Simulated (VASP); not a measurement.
Set up this calculation in VASP 6.6.1, as the native input.

```yaml
Task: single point
Functional: PBE
Potentials_or_basis: VASP PAW PBE potentials, release 64 (Li_sv, Nb_sv, O)
Cutoff: 520 eV
k_mesh: 3 × 3 × 1
Occupations: gaussian, width 0.01 eV
Spin: no spin polarisation
Dipole_correction: no
Further_INCAR_settings: LREAL = Auto; ALGO = Normal; EDIFF = 1e-06; NBANDS = 84; ISYM = 0
```

The structure of LiNbO3 (LiNbO3 (R3c)) lies in POSCAR:

```
LiNbO3
1.0
   -2.5949501358      4.4945854763     -0.0000000004
   -5.1899002698     -0.0000000010      0.0000000003
   -5.1899002698      2.9963903180      9.3444465000
Li Nb O
4 4 12
Direct
    0.2816508355      0.2816686713      0.0775517365
    0.7816686713      0.7816508355      0.3275517365
    0.2816508355      0.2816686713      0.5775517365
    0.7816686713      0.7816508355      0.8275517365
    0.0005358727      0.0006322918      0.4991105946
    0.5006322918      0.5005358727      0.2491105946
    0.0005358727      0.0006322918      0.9991105946
    0.5006322918      0.5005358727      0.7491105946
    0.1104737963      0.7208353725      0.4052892544
    0.7208942629      0.3582409657      0.4052526050
    0.3580988592      0.1105990720      0.4050733095
    0.2208353725      0.6104737963      0.1552892544
    0.8582409657      0.2208942629      0.1552526050
    0.6105990720      0.8580988592      0.1550733095
    0.1104737963      0.7208353725      0.9052892544
    0.7208942629      0.3582409657      0.9052526050
    0.3580988592      0.1105990720      0.9050733095
    0.2208353725      0.6104737963      0.6552892544
    0.8582409657      0.2208942629      0.6552526050
    0.6105990720      0.8580988592      0.6550733095
```

One way to write it, as run:

INCAR

```
SYSTEM = LiNbO3
  PREC = Accurate
  ENCUT = 520
  EDIFF = 1E-6
  ISMEAR = 0
  SIGMA = 0.01
  LREAL = Auto
  LASPH = .TRUE.
  NELM = 60
  ALGO = Normal
  ISIF = 2
  LWAVE = .FALSE.
  LCHARG = .FALSE.
  GGA = PE
  ISYM = 0
  NBANDS = 84
```

KPOINTS

```
Automatic mesh
0
G
  3 3 1
  0 0 0
```

Potentials or basis: VASP PAW PBE potentials, release 64 (Li_sv, Nb_sv, O).

Run with:

```console
$ cat potpaw_PBE.64/Li_sv/POTCAR potpaw_PBE.64/Nb_sv/POTCAR potpaw_PBE.64/O/POTCAR > POTCAR
$ mpirun -np 1 vasp_std > vasp.out
```

Results of the run:

```json
{"Largest force": "0.017 eV/Å", "Band gap on the k mesh": "3.58 eV"}
```

Caveat: the k mesh is coarse (spacing up to 0.67 Å⁻¹), so the values aren't converged; an odd mesh through Γ misses points on the zone boundary, where band edges often lie.

Wall time 3.5 min on 1 thread of Intel(R) Xeon(R) Platinum 8375C CPU @ 2.90GHz (Ice Lake), with other jobs on the host, peak memory 0.37 GiB.
